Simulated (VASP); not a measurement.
# Si in VASP: a series of runs

Si is run at these levels: PBE; tasks: single point.

All numbers are computed with VASP 6.6.1; they aren't measurements. Logs are shortened: lines on timing, memory, paths and dates and some standing lists are left out, and cuts for length are marked.

## (1) The cell of the first run

The structure is monoclinic, space group C2/m (No. 12). The conventional cell has a = 6.699 Å, b = 3.868 Å, c = 3.868 Å, α = 90.00°, β = 125.26°, γ = 90.00°. Within 3.1 Å of Si (site symmetry m) lie 4 Si at 2.34 to 2.40 Å.

## (2) Single point, PBE (mode 4 frozen in at -0.012 Å and mode 5 at -0.012 Å (largest displacements))

File INCAR:

```
SYSTEM = Si
  PREC = Accurate
  ENCUT = 520
  EDIFF = 1E-6
  ISMEAR = 0
  SIGMA = 0.05
  LREAL = .FALSE.
  LASPH = .TRUE.
  NELM = 100
  ALGO = Normal
  ISIF = 2
  LWAVE = .FALSE.
  LCHARG = .FALSE.
  GGA = PE
  NBANDS = 11
```

File KPOINTS:

```
Automatic mesh
0
G
  8 8 8
  0 0 0
```

File POSCAR:

```
Si
1.0
    0.0000000000      2.7348812168      2.7348812168
    2.7348812168      0.0000000000      2.7348812168
    2.7348812168      2.7348812168      0.0000000000
Si
2
Direct
    0.5000000000      0.5000000000      0.4956122409
    0.7500000000      0.7500000000      0.7543877591
```

Potentials or basis: VASP PAW PBE potentials, release 64 (Si).

The run is started by

```bash
$ cat potpaw_PBE.64/Si/POTCAR > POTCAR
$ mpirun -np 1 vasp_std > vasp.out
```

OUTCAR:

```text
SYSTEM = Si
   PREC = Accurate
   ENCUT = 520
   EDIFF = 1E-6
   ISMEAR = 0
   LREAL = .FALSE.
   LASPH = .TRUE.
   NELM = 100
   ISIF = 2
   GGA = PE

 ion  position               nearest neighbor table
   1  0.500  0.500  0.496-   2 2.34   2 2.37   2 2.37   2 2.40
   2  0.750  0.750  0.754-   1 2.34   1 2.37   1 2.37   1 2.40

  LATTYP: Found a face centered cubic cell.
 ALAT       =     5.4697624336

  Lattice vectors:

 A1 = (   0.0000000000,   2.7348812168,   2.7348812168)
 A2 = (   2.7348812168,   0.0000000000,   2.7348812168)
 A3 = (   2.7348812168,   2.7348812168,   0.0000000000)

Analysis of symmetry for initial positions (statically):
=====================================================================
 Subroutine PRICEL returns:
 Original cell was already a primitive cell.

 Routine SETGRP: Setting up the symmetry group for a
 face centered cubic supercell.

 Subroutine GETGRP returns: Found  4 space group operations
 (whereof  2 operations were pure point group operations)
 out of a pool of 48 trial point group operations.

The static configuration has the point symmetry C_1h.
 The point group associated with its full space group is C_2h.

Analysis of symmetry for dynamics (positions and initial velocities):
=====================================================================
 Subroutine PRICEL returns:
 Original cell was already a primitive cell.

 Routine SETGRP: Setting up the symmetry group for a
 face centered cubic supercell.

 Subroutine GETGRP returns: Found  4 space group operations
 (whereof  2 operations were pure point group operations)
 out of a pool of 48 trial point group operations.

The dynamic configuration has the point symmetry C_1h.
 The point group associated with its full space group is C_2h.

 Subroutine INISYM returns: Found  4 space group operations
 (whereof  2 operations are pure point group operations),
 and found     1 'primitive' translations

----------------------------------------------------------------------------------------

                                     Primitive cell

  volume of cell :      40.9115

  direct lattice vectors                    reciprocal lattice vectors
     0.000000000  2.734881217  2.734881217    -0.182823297  0.182823297  0.182823297
     2.734881217  0.000000000  2.734881217     0.182823297 -0.182823297  0.182823297
     2.734881217  2.734881217  0.000000000     0.182823297  0.182823297 -0.182823297

  length of vectors
     3.867706108  3.867706108  3.867706108     0.316659239  0.316659239  0.316659239

  position of ions in fractional coordinates (direct lattice)
     0.500000000  0.500000000  0.495612241
[... 83 lines left out ...]
   NFREE  =      0    steps in history (QN), initial steepest desc. (CG)
   ISIF   =      2    stress and relaxation
   ISYM   =      2    0-nonsym 1-usesym 2-fastsym
   POTIM  = 0.5000    time-step for ionic-motion
   TEBEG  =    0.0;   TEEND  =   0.0 temperature during run
   PSTRESS=    0.0 pullay stress
   NELECT =       8.0000    total number of electrons
   NUPDOWN=      -1.0000    fix difference up-down
   EMIN   =  10.00;   EMAX   =-10.00  energy-range for DOS
   EFERMI =   0.00;   METHOD = LEGACY
   ISMEAR =     0;   SIGMA  =   0.05  broadening in eV -4-tet -1-fermi 0-gaus
   EFERMI_NEDOS =   21; number of points for ismear=-14 and -15
   IALGO  =     38    algorithm
   IMIX   =      4    mixing-type and parameters
     AMIX     =   0.40;   BMIX     =  1.00
     AMIX_MAG =   1.60;   BMIX_MAG =  1.00
  volume/ion in A,a.u.               =      20.46       138.04
  Fermi-wavevector in a.u.,A,eV,Ry     =   0.950218  1.795651 12.284881  0.902913
  Thomas-Fermi vector in A             =   2.078574
   LORBIT       =      0    0 simple, 1 ext, 2 COOP (PROOUT), +10 PAW based schemes
   GGA     = PE    functional components
   LHFCALC =     F    Hartree Fock is set to
   AEXX    =    0.0000 exact exchange contribution
   IVDW    =     0    specifies the selected vdW correction
   LEPSILON=     F    determine dielectric tensor
   LRPA    =     F    only Hartree local field effects (RPA)
 non-spin polarized calculation
 Gauss-broadening in eV      SIGMA  =   0.05
  energy-cutoff  :      520.00
  volume of cell :       40.91
 maximum number of plane-waves:      1124
 NGX is ok and might be reduce to    30
   NGX = 15   NGY = 15   NGZ = 15

 number of electron       8.0000000 magnetization

 Free energy of the ion-electron system (eV)
  ---------------------------------------------------
  ext. energy  EPLUGINS =         0.00000000
  ---------------------------------------------------
  free energy    TOTEN  =       -10.83857248 eV

  energy without entropy =      -10.83857248  energy(sigma->0) =      -10.83857248

 E-fermi :   6.0066     XC(G=0):  -9.3246

 val. band max:        5.7748837705   @ k =   0.0000   0.0000   0.0000
 cond. band min:       6.2573024791   @ k =   0.0000   0.3750   0.3750
 fundamental gap:      0.4824187087
 Fermi energy:         6.0066076437

 k-point     1 :       0.0000    0.0000    0.0000
  band No.  band energies     occupation
      1      -6.2007      2.00000
      2       5.4504      2.00000
      3       5.6129      2.00000
      4       5.7749      2.00000
      5       8.0709      0.00000
      6       8.1632      0.00000
      7       8.2641      0.00000
      8       8.7378      0.00000
      9      13.3198      0.00000
     10      13.3235      0.00000
     11      13.4829      0.00000
[... 309 lines left out ...]
 k-point    24 :       0.0000    0.3750    0.1250
  band No.  band energies     occupation
      1      -4.6782      2.00000
      2       0.4027      2.00000
      3       3.7096      2.00000
      4       4.1315      2.00000
      5       7.8666      0.00000
      6       9.2500      0.00000
      7       9.9754      0.00000
      8      10.9907      0.00000
      9      14.9007      0.00000
     10      14.9650      0.00000
     11      15.3974      0.00000

 [... further k-points ...]
[... 5 lines left out ...]
  --------------------------------------------------------------------------------------
  -------------------------------------------------------------------------------------
  Total       -0.0053958     -0.0053958      0.0034513      0.0116832     -0.2157972     -0.2157972
  in kB       -0.2113118     -0.2113118      0.1351599      0.4575382     -8.4510576     -8.4510575
  external PRESSURE =      -0.0958212 kB  Pullay stress =       0.0000000 kB

 VOLUME and BASIS-vectors are now :
 -----------------------------------------------------------------------------
  energy-cutoff  :      520.00
  volume of cell :       40.91
      direct lattice vectors                 reciprocal lattice vectors
     0.000000000  2.734881217  2.734881217    -0.182823297  0.182823297  0.182823297
     2.734881217  0.000000000  2.734881217     0.182823297 -0.182823297  0.182823297
     2.734881217  2.734881217  0.000000000     0.182823297  0.182823297 -0.182823297

 POSITION                                       TOTAL-FORCE (eV/Angst)
 -----------------------------------------------------------------------------------
      2.72288      2.72288      2.73488         0.313002      0.313002     -0.019387
      4.11432      4.11432      4.10232        -0.313002     -0.313002      0.019387
 -----------------------------------------------------------------------------------
    total drift:                               -0.000000     -0.000000      0.000000

  FREE ENERGIE OF THE ION-ELECTRON SYSTEM (eV)
  ---------------------------------------------------
  free  energy   TOTEN  =       -10.8385724798 eV

  energy  without entropy=      -10.8385724798  energy(sigma->0) =      -10.83857248
```

stdout:

```text
POSCAR found type information on POSCAR Si
 POSCAR found :  1 types and       2 ions
 scaLAPACK will be used
 LDA part: xc-table for (Slater+PW92), standard interpolation
 POSCAR, INCAR and KPOINTS ok, starting setup
 FFT: planning ... GRIDC
 FFT: planning ... GRID_SOFT
 FFT: planning ... GRID
 WAVECAR not read
 entering main loop
```

Run time: 24 s. Hardware: 1 thread of Intel Xeon 6975P-C (Granite Rapids), shared host; peak memory 0.19 GiB.

Results:

```yaml
Free_energy: -10.8386 eV
Pressure: 0.0 GPa
Largest_force: 0.443 eV/Å
Band_gap_on_the_k_mesh: 0.48 eV, indirect (least direct gap 2.30 eV)
```

Forces on the atoms (eV/Å):
```
Si   0.313  0.313 -0.019
Si  -0.313 -0.313  0.019
```

Caveat: the cell differs from its parent crystal (mode 4 frozen in at -0.012 Å and mode 5 at -0.012 Å (largest displacements)).

[end of part 1 of 2]
